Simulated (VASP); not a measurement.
# MnPt3 (Pm-3m) in VASP: a series of runs

MnPt3 is run at these levels: PBEsol; tasks: single point, relaxation of cell and atoms.

Program: VASP 6.6.1. These are calculated values, not measurements. Logs are shortened: lines on timing, memory, paths and dates and some standing lists are left out, and cuts for length are marked.

## (1) The cell of the first run

Symmetry: Pm-3m, No. 221, cubic system. Conventional cell: a = 3.998 Å, b = 3.998 Å, c = 3.998 Å, α = 90.00°, β = 90.00°, γ = 90.00°. Mn (site symmetry m-3m) has 12 Pt at 2.83 Å within 3.7 Å. Pt (site symmetry 4/mmm) has 4 Mn at 2.83 Å and 8 Pt at 2.83 Å within 3.7 Å.

## (2) Single point, PBEsol, collinear spin, ferromagnetic start (15.98 Å³/atom)

INCAR reads:

```
SYSTEM = MnPt3
ALGO = Normal ; EDIFF = 1E-6
ENCUT = 520 ; GGA = PS
ISIF = 2 ; ISMEAR = 0
ISPIN = 2 ; LASPH = .TRUE.
LCHARG = .FALSE. ; LMAXMIX = 4
LORBIT = 11 ; LREAL = .FALSE.
LWAVE = .FALSE. ; MAGMOM = 4.07 0.17 0.17 0.17
NBANDS = 34 ; NELM = 150
PREC = Accurate ; SIGMA = 0.1
```

KPOINTS reads:

```
k-points
0
G
  12 12 12
  0 0 0
```

POSCAR reads:

```
MnPt3
1.0
    3.9980690522      0.0000000000      0.0000000000
    0.0000000000      3.9980690522      0.0000000000
    0.0000000000      0.0000000000      3.9980690522
Mn Pt
1 3
Direct
    0.0000000000      0.0000000000      0.0000000000
    0.0000000000      0.5000000000      0.5000000000
    0.5000000000      0.0000000000      0.5000000000
    0.5000000000      0.5000000000      0.0000000000
```

Potentials or basis: VASP PAW PBE potentials, release 64 (Mn_pv, Pt).

Command:

```sh
cat potpaw_PBE.64/Mn_pv/POTCAR potpaw_PBE.64/Pt/POTCAR > POTCAR
mpirun -np 1 vasp_std > vasp.out
```

OUTCAR:

```text
SYSTEM = MnPt3
   EDIFF = 1E-6
   ENCUT = 520
   GGA = PS
   ISIF = 2
   ISMEAR = 0
   ISPIN = 2
   LASPH = .TRUE.
   LORBIT = 11
   LREAL = .FALSE.
   NELM = 150
   PREC = Accurate

 ion  position               nearest neighbor table
   1  0.000  0.000  0.000-   2 2.83   3 2.83   4 2.83   2 2.83   3 2.83   2 2.83   4 2.83   2 2.83
                             3 2.83   4 2.83   3 2.83   4 2.83
   2  0.000  0.500  0.500-   1 2.83   3 2.83   4 2.83   1 2.83   4 2.83   1 2.83   3 2.83   1 2.83
                             3 2.83   4 2.83   4 2.83   3 2.83
   3  0.500  0.000  0.500-   1 2.83   2 2.83   4 2.83   1 2.83   4 2.83   2 2.83   4 2.83   4 2.83
                             1 2.83   2 2.83   1 2.83   2 2.83
   4  0.500  0.500  0.000-   1 2.83   2 2.83   3 2.83   2 2.83   3 2.83   1 2.83   3 2.83   3 2.83
                             1 2.83   2 2.83   2 2.83   1 2.83

  LATTYP: Found a simple cubic cell.
 ALAT       =     3.9980690522

  Lattice vectors:

 A1 = (   3.9980690522,   0.0000000000,   0.0000000000)
 A2 = (   0.0000000000,   3.9980690522,   0.0000000000)
 A3 = (   0.0000000000,   0.0000000000,   3.9980690522)

Analysis of symmetry for initial positions (statically):
=====================================================================
 Subroutine PRICEL returns:
 Original cell was already a primitive cell.

 Routine SETGRP: Setting up the symmetry group for a
 simple cubic supercell.

 Subroutine GETGRP returns: Found 48 space group operations
 (whereof 48 operations were pure point group operations)
 out of a pool of 48 trial point group operations.

The static configuration has the point symmetry O_h .

Analysis of symmetry for dynamics (positions and initial velocities):
=====================================================================
 Subroutine PRICEL returns:
 Original cell was already a primitive cell.

 Routine SETGRP: Setting up the symmetry group for a
 simple cubic supercell.

 Subroutine GETGRP returns: Found 48 space group operations
 (whereof 48 operations were pure point group operations)
 out of a pool of 48 trial point group operations.

The dynamic configuration has the point symmetry O_h .

Analysis of structural, dynamic, and magnetic symmetry:
=====================================================================
 Subroutine PRICEL returns:
 Original cell was already a primitive cell.

 Routine SETGRP: Setting up the symmetry group for a
 simple cubic supercell.

 Subroutine GETGRP returns: Found 48 space group operations
 (whereof 48 operations were pure point group operations)
 out of a pool of 48 trial point group operations.

The overall configuration has the point symmetry O_h .

 Subroutine INISYM returns: Found 48 space group operations
 (whereof 48 operations are pure point group operations),
 and found     1 'primitive' translations

----------------------------------------------------------------------------------------

                                     Primitive cell

  volume of cell :      63.9074

  direct lattice vectors                    reciprocal lattice vectors
     3.998069052  0.000000000  0.000000000     0.250120743  0.000000000  0.000000000
     0.000000000  3.998069052  0.000000000     0.000000000  0.250120743  0.000000000
     0.000000000  0.000000000  3.998069052     0.000000000  0.000000000  0.250120743

  length of vectors
     3.998069052  3.998069052  3.998069052     0.250120743  0.250120743  0.250120743

  position of ions in fractional coordinates (direct lattice)
     0.000000000  0.000000000  0.000000000
     0.000000000  0.500000000  0.500000000
     0.500000000  0.000000000  0.500000000
     0.500000000  0.500000000  0.000000000

  ion indices of the primitive-cell ions
   primitive index   ion index
                 1           1
                 2           2
                 3           3
                 4           4

----------------------------------------------------------------------------------------

 KPOINTS: k-points

Automatic generation of k-mesh.
 Grid dimensions read from file:
 generate k-points for:   12   12   12

 Generating k-lattice:

  Cartesian coordinates                     Fractional coordinates (reciprocal lattice)
     0.020843395  0.000000000  0.000000000     0.083333333  0.000000000  0.000000000
     0.000000000  0.020843395  0.000000000     0.000000000  0.083333333  0.000000000
     0.000000000  0.000000000  0.020843395     0.000000000  0.000000000  0.083333333

  Length of vectors
     0.020843395  0.020843395  0.020843395

  Shift w.r.t. Gamma in fractional coordinates (k-lattice)
     0.000000000  0.000000000  0.000000000

 Subroutine IBZKPT returns following result:
 ===========================================

 Found     84 irreducible k-points:

 Following reciprocal coordinates:
            Coordinates               Weight
  0.000000  0.000000  0.000000      1.000000
  0.083333  0.000000  0.000000      6.000000
  0.166667  0.000000  0.000000      6.000000
  0.250000  0.000000  0.000000      6.000000
  0.333333  0.000000  0.000000      6.000000
  0.416667  0.000000  0.000000      6.000000
[... 16 lines left out ...]
  0.333333  0.333333  0.000000     12.000000
  0.416667  0.333333  0.000000     24.000000
 [... further k-points ...]
   k-points           NKPTS =     84   k-points in BZ     NKDIM =     84   number of bands    NBANDS=     34
   number of dos      NEDOS =    301   number of ions     NIONS =      4
   total plane-waves  NPLWV =  27000
   dimension x,y,z NGX =    30 NGY =   30 NGZ =   30
   dimension x,y,z NGXF=    60 NGYF=   60 NGZF=   60
   ions per type =               1   3
   NGX,Y,Z   is equivalent  to a cutoff of  12.47, 12.47, 12.47 a.u.
   NGXF,Y,Z  is equivalent  to a cutoff of  24.95, 24.95, 24.95 a.u.
 SYSTEM =  MnPt3
   PREC   = accura    normal or accurate (medium, high low for compatibility)
   ISTART =      0    job   : 0-new  1-cont  2-samecut
   ICHARG =      2    charge: 1-file 2-atom 10-const
   ISPIN  =      2    spin polarized calculation?
   LNONCOLLINEAR =      F non collinear calculations
   LSORBIT =      F    spin-orbit coupling
   LASPH  =      T    aspherical Exc in radial PAW
   ENCUT  =  520.0 eV  38.22 Ry    6.18 a.u.   7.43  7.43  7.43*2*pi/ulx,y,z
   NELM   =    150;   NELMIN=  2; NELMDL= -5     # of ELM steps
   EDIFF  = 0.1E-05   stopping-criterion for ELM
   LREAL  =      F    real-space projection
   EDIFFG = 0.1E-04   stopping-criterion for IOM
   NSW    =      0    number of steps for IOM
   IBRION =     -1    ionic relax: 0-MD 1-quasi-New 2-CG
   NFREE  =      0    steps in history (QN), initial steepest desc. (CG)
   ISIF   =      2    stress and relaxation
   ISYM   =      2    0-nonsym 1-usesym 2-fastsym
   POTIM  = 0.5000    time-step for ionic-motion
   TEBEG  =    0.0;   TEEND  =   0.0 temperature during run
   PSTRESS=    0.0 pullay stress
   NELECT =      43.0000    total number of electrons
   NUPDOWN=      -1.0000    fix difference up-down
   EMIN   =  10.00;   EMAX   =-10.00  energy-range for DOS
   EFERMI =   0.00;   METHOD = LEGACY
   ISMEAR =     0;   SIGMA  =   0.10  broadening in eV -4-tet -1-fermi 0-gaus
   EFERMI_NEDOS =   21; number of points for ismear=-14 and -15
   IALGO  =     38    algorithm
   IMIX   =      4    mixing-type and parameters
     AMIX     =   0.40;   BMIX     =  1.00
     AMIX_MAG =   1.60;   BMIX_MAG =  1.00
  volume/ion in A,a.u.               =      15.98       107.82
  Fermi-wavevector in a.u.,A,eV,Ry     =   1.434545  2.710896 27.999673  2.057918
  Thomas-Fermi vector in A             =   2.553941
   LORBIT       =     11    0 simple, 1 ext, 2 COOP (PROOUT), +10 PAW based schemes
   GGA     = PS    functional components
   LHFCALC =     F    Hartree Fock is set to
   AEXX    =    0.0000 exact exchange contribution
   IVDW    =     0    specifies the selected vdW correction
   LEPSILON=     F    determine dielectric tensor
   LRPA    =     F    only Hartree local field effects (RPA)
 spin polarized calculation
 Gauss-broadening in eV      SIGMA  =   0.10
  energy-cutoff  :      520.00
  volume of cell :       63.91
 maximum number of plane-waves:      1751
 NGX is ok and might be reduce to    30
   NGX = 15   NGY = 15   NGZ = 15

 number of electron      43.0000038 magnetization       4.2566432

 Free energy of the ion-electron system (eV)
  ---------------------------------------------------
  ext. energy  EPLUGINS =         0.00000000
  ---------------------------------------------------
  free energy    TOTEN  =       -31.48583578 eV

  energy without entropy =      -31.46680486  energy(sigma->0) =      -31.47632032

 E-fermi :   9.0076     XC(G=0): -12.9203

 val. band max:        9.0039197543   @ k =   0.4167   0.1667   0.0833
 cond. band min:       9.0093248417   @ k =   0.3333   0.2500   0.1667
 fundamental gap:      0.0054050874
 Fermi energy:         9.0075946520

 spin component 1

 k-point     1 :       0.0000    0.0000    0.0000
  band No.  band energies     occupation
      1     -40.6284      1.00000
      2     -40.6284      1.00000
      3     -40.6284      1.00000
      4      -0.0765      1.00000
      5       2.7989      1.00000
      6       3.2913      1.00000
[... 853 lines left out ...]
     32      20.0119      0.00000
     33      21.4632      0.00000

 [... further k-points ...]

 spin component 2

 k-point     1 :       0.0000    0.0000    0.0000
  band No.  band energies     occupation
      1     -36.5467      1.00000
      2     -36.5467      1.00000
      3     -36.5467      1.00000
      4       0.0567      1.00000
      5       2.9188      1.00000
      6       3.6741      1.00000
[... 853 lines left out ...]
     32      20.3980      0.00000
     33      21.9719      0.00000

 [... further k-points ...]

 [bands above 33 left out]

------------------------ aborting loop because EDIFF is reached ----------------------------------------

  FORCE on cell =-STRESS in cart. coord.  units (eV):
  Direction    XX          YY          ZZ          XY          YZ          ZX
  --------------------------------------------------------------------------------------
  -------------------------------------------------------------------------------------
  Total       -7.4852846     -7.4852846     -7.4852846     -0.0000000      0.0000000     -0.0000000
  in kB     -187.6584091   -187.6584091   -187.6584091     -0.0000000      0.0000000     -0.0000000
  external PRESSURE =    -187.6584091 kB  Pullay stress =       0.0000000 kB

 VOLUME and BASIS-vectors are now :
 -----------------------------------------------------------------------------
  energy-cutoff  :      520.00
  volume of cell :       63.91
      direct lattice vectors                 reciprocal lattice vectors
     3.998069052  0.000000000  0.000000000     0.250120743  0.000000000  0.000000000
     0.000000000  3.998069052  0.000000000     0.000000000  0.250120743  0.000000000
     0.000000000  0.000000000  3.998069052     0.000000000  0.000000000  0.250120743

 POSITION                                       TOTAL-FORCE (eV/Angst)
 -----------------------------------------------------------------------------------
      0.00000      0.00000      0.00000         0.000000      0.000000      0.000000
      0.00000      1.99903      1.99903         0.000000      0.000000      0.000000
      1.99903      0.00000      1.99903         0.000000      0.000000      0.000000
      1.99903      1.99903      0.00000         0.000000      0.000000      0.000000
 -----------------------------------------------------------------------------------
    total drift:                                0.000000      0.000000     -0.000000

  FREE ENERGIE OF THE ION-ELECTRON SYSTEM (eV)
  ---------------------------------------------------
  free  energy   TOTEN  =       -31.4858357761 eV

  energy  without entropy=      -31.4668048576  energy(sigma->0) =      -31.47632032

 total charge

# of ion       s       p       d       tot
------------------------------------------
    1        0.273   6.214   4.905  11.392
    2        0.631   0.537   7.993   9.161
    3        0.631   0.537   7.993   9.161
    4        0.631   0.537   7.993   9.161
--------------------------------------------------
tot          2.166   7.824  28.885  38.876

 magnetization (x)

# of ion       s       p       d       tot
------------------------------------------
    1        0.017   0.028   3.792   3.837
    2       -0.021  -0.030   0.147   0.096
    3       -0.021  -0.030   0.147   0.096
    4       -0.021  -0.030   0.147   0.096
--------------------------------------------------
tot         -0.045  -0.063   4.234   4.126
```

Wall time 5.2 min (1 thread of Intel Xeon Platinum 8259CL at 2.50GHz (Skylake/Cascade Lake), shared host); peak memory 0.38 GiB.

Results:

```
Free energy                                           : -31.4858 eV
Pressure                                              : -18.8 GPa
Net moment                                            : 4.26 μB per cell
Site moments                                          : Mn +3.84; Pt +0.10 μB
Valence electrons inside the program's atomic spheres : Mn 11.39; Pt 9.16
```

Levels at points of the mesh, in eV from the Fermi level:
Spin up:
```
           k point  band 19  band 20  band 21  band 22  band 23  band 24  band 25  band 26  band 27  band 28
(0.00, 0.00, 0.00)    -0.29    -0.29     0.09     0.49     0.49     0.49     1.81     1.81     1.81     7.61
(0.50, 0.00, 0.00)    -1.81    -1.72    -1.66    -1.14    -0.68    -0.31     0.50     6.94     7.05     7.19
(0.50, 0.50, 0.00)    -2.03    -1.59    -1.59    -1.51    -1.35     0.54     1.38     1.76     1.76    10.06
(0.50, 0.50, 0.50)    -0.43    -0.43    -0.36    -0.36    -0.36    -0.10     0.10     0.10     0.10     4.77
```
Spin down:
```csv
k point,band 16,band 17,band 18,band 19,band 20,band 21,band 22,band 23
"(0.00, 0.00, 0.00)",0.20,0.61,0.61,0.61,2.02,2.02,2.02,2.18
"(0.50, 0.00, 0.00)",-1.72,-1.72,-1.59,-0.59,0.61,1.08,1.08,1.60
"(0.50, 0.50, 0.00)",-2.13,-2.13,-1.41,-1.28,-0.89,1.38,1.38,1.64
"(0.50, 0.50, 0.50)",-0.16,-0.12,-0.12,-0.12,0.21,0.21,0.21,1.91
```

Caveat: the cell stands under tension; the PAW data sets were made with another functional, which shifts forces and pressure a little; spin-orbit coupling is left out, which moves the levels of the heavy elements.

## (3) Single point, PBEsol, collinear spin, ferromagnetic start

This run uses another cell than the first one, of 14.52 Å³/atom.

INCAR reads:

```
SYSTEM = MnPt3
  PREC = Accurate
  ENCUT = 520
  EDIFF = 1E-6
  ISMEAR = 0
  SIGMA = 0.1
  LREAL = .False.
  LASPH = .True.
  NELM = 150
  ALGO = Fast
  ISIF = 2
  LWAVE = .False.
  LCHARG = .False.
  ISPIN = 2
  MAGMOM = 4.11 0.13 0.13 0.13
  LORBIT = 11
  LMAXMIX = 4
  GGA = PS
  NBANDS = 34
```

KPOINTS reads:

```
regular mesh
0
Gamma
  12 12 12
  0 0 0
```

POSCAR reads:

```
MnPt3
1.0
    3.8730466588      0.0000000000      0.0000000000
    0.0000000000      3.8730466588      0.0000000000
    0.0000000000      0.0000000000      3.8730466588
Mn Pt
1 3
Direct
    0.0000000000      0.0000000000      0.0000000000
    0.0000000000      0.5000000000      0.5000000000
    0.5000000000      0.0000000000      0.5000000000
    0.5000000000      0.5000000000      0.0000000000
```

Potentials or basis: VASP PAW PBE potentials, release 64 (Mn_pv, Pt).

Command:

```sh
cat potpaw_PBE.64/Mn_pv/POTCAR potpaw_PBE.64/Pt/POTCAR > POTCAR
mpirun -np 1 vasp_std > vasp.out
```

OUTCAR:

```text
SYSTEM = MnPt3
   PREC = Accurate
   ENCUT = 520
   EDIFF = 1E-6
   ISMEAR = 0
   LREAL = .False.
   LASPH = .True.
   NELM = 150
   ISIF = 2
   ISPIN = 2
   LORBIT = 11
   GGA = PS

 ion  position               nearest neighbor table
   1  0.000  0.000  0.000-   2 2.74   3 2.74   4 2.74   2 2.74   3 2.74   2 2.74   4 2.74   2 2.74
                             3 2.74   4 2.74   3 2.74   4 2.74
   2  0.000  0.500  0.500-   1 2.74   3 2.74   4 2.74   1 2.74   4 2.74   1 2.74   3 2.74   1 2.74
                             3 2.74   4 2.74   4 2.74   3 2.74
   3  0.500  0.000  0.500-   1 2.74   2 2.74   4 2.74   1 2.74   4 2.74   2 2.74   4 2.74   4 2.74
                             1 2.74   2 2.74   1 2.74   2 2.74
   4  0.500  0.500  0.000-   1 2.74   2 2.74   3 2.74   2 2.74   3 2.74   1 2.74   3 2.74   3 2.74
                             1 2.74   2 2.74   2 2.74   1 2.74

  LATTYP: Found a simple cubic cell.
 ALAT       =     3.8730466588

  Lattice vectors:

 A1 = (   3.8730466588,   0.0000000000,   0.0000000000)
 A2 = (   0.0000000000,   3.8730466588,   0.0000000000)
 A3 = (   0.0000000000,   0.0000000000,   3.8730466588)

Analysis of symmetry for initial positions (statically):
[... 1942 lines left out ...]
  --------------------------------------------------------------------------------------
  -------------------------------------------------------------------------------------
  Total       -0.0799670     -0.0799670     -0.0799670      0.0000000     -0.0000000      0.0000000
  in kB       -2.2052778     -2.2052778     -2.2052778      0.0000000     -0.0000000      0.0000000
  external PRESSURE =      -2.2052778 kB  Pullay stress =       0.0000000 kB

 VOLUME and BASIS-vectors are now :
 -----------------------------------------------------------------------------
  energy-cutoff  :      520.00
  volume of cell :       58.10
      direct lattice vectors                 reciprocal lattice vectors
     3.873046659  0.000000000  0.000000000     0.258194669  0.000000000  0.000000000
     0.000000000  3.873046659  0.000000000     0.000000000  0.258194669  0.000000000
     0.000000000  0.000000000  3.873046659     0.000000000  0.000000000  0.258194669

 POSITION                                       TOTAL-FORCE (eV/Angst)
 -----------------------------------------------------------------------------------
      0.00000      0.00000      0.00000         0.000000      0.000000      0.000000
      0.00000      1.93652      1.93652         0.000000      0.000000      0.000000
      1.93652      0.00000      1.93652         0.000000      0.000000      0.000000
      1.93652      1.93652      0.00000         0.000000      0.000000      0.000000
 -----------------------------------------------------------------------------------
    total drift:                                0.000000      0.000000     -0.000000

  FREE ENERGIE OF THE ION-ELECTRON SYSTEM (eV)
  ---------------------------------------------------
  free  energy   TOTEN  =       -31.8633398559 eV

  energy  without entropy=      -31.8481904943  energy(sigma->0) =      -31.85576518

 total charge

# of ion       s       p       d       tot
------------------------------------------
    1        0.298   6.260   4.967  11.525
    2        0.678   0.653   8.051   9.382
    3        0.678   0.653   8.051   9.382
    4        0.678   0.653   8.051   9.382
--------------------------------------------------
tot          2.334   8.219  29.119  39.672

 magnetization (x)

# of ion       s       p       d       tot
------------------------------------------
    1        0.016   0.031   3.646   3.693
    2       -0.019  -0.031   0.168   0.119
    3       -0.019  -0.031   0.168   0.119
    4       -0.019  -0.031   0.168   0.119
--------------------------------------------------
tot         -0.040  -0.061   4.150   4.048
```

It took 7.3 min on 1 thread of Oxide Virtual Turin-like, shared host; peak memory 0.32 GiB.

What came out:

| Item | Value |
| --- | --- |
| Free energy | -31.8633 eV |
| Pressure | -0.2 GPa |
| Net moment | 4.19 μB per cell |
| Site moments | Mn +3.69; Pt +0.12 μB |
| Valence electrons inside the program's atomic spheres | Mn 11.53; Pt 9.38 |

Caveat: the PAW data sets were made with another functional, which shifts forces and pressure a little; spin-orbit coupling is left out, which moves the levels of the heavy elements.

[end of part 1 of 2]
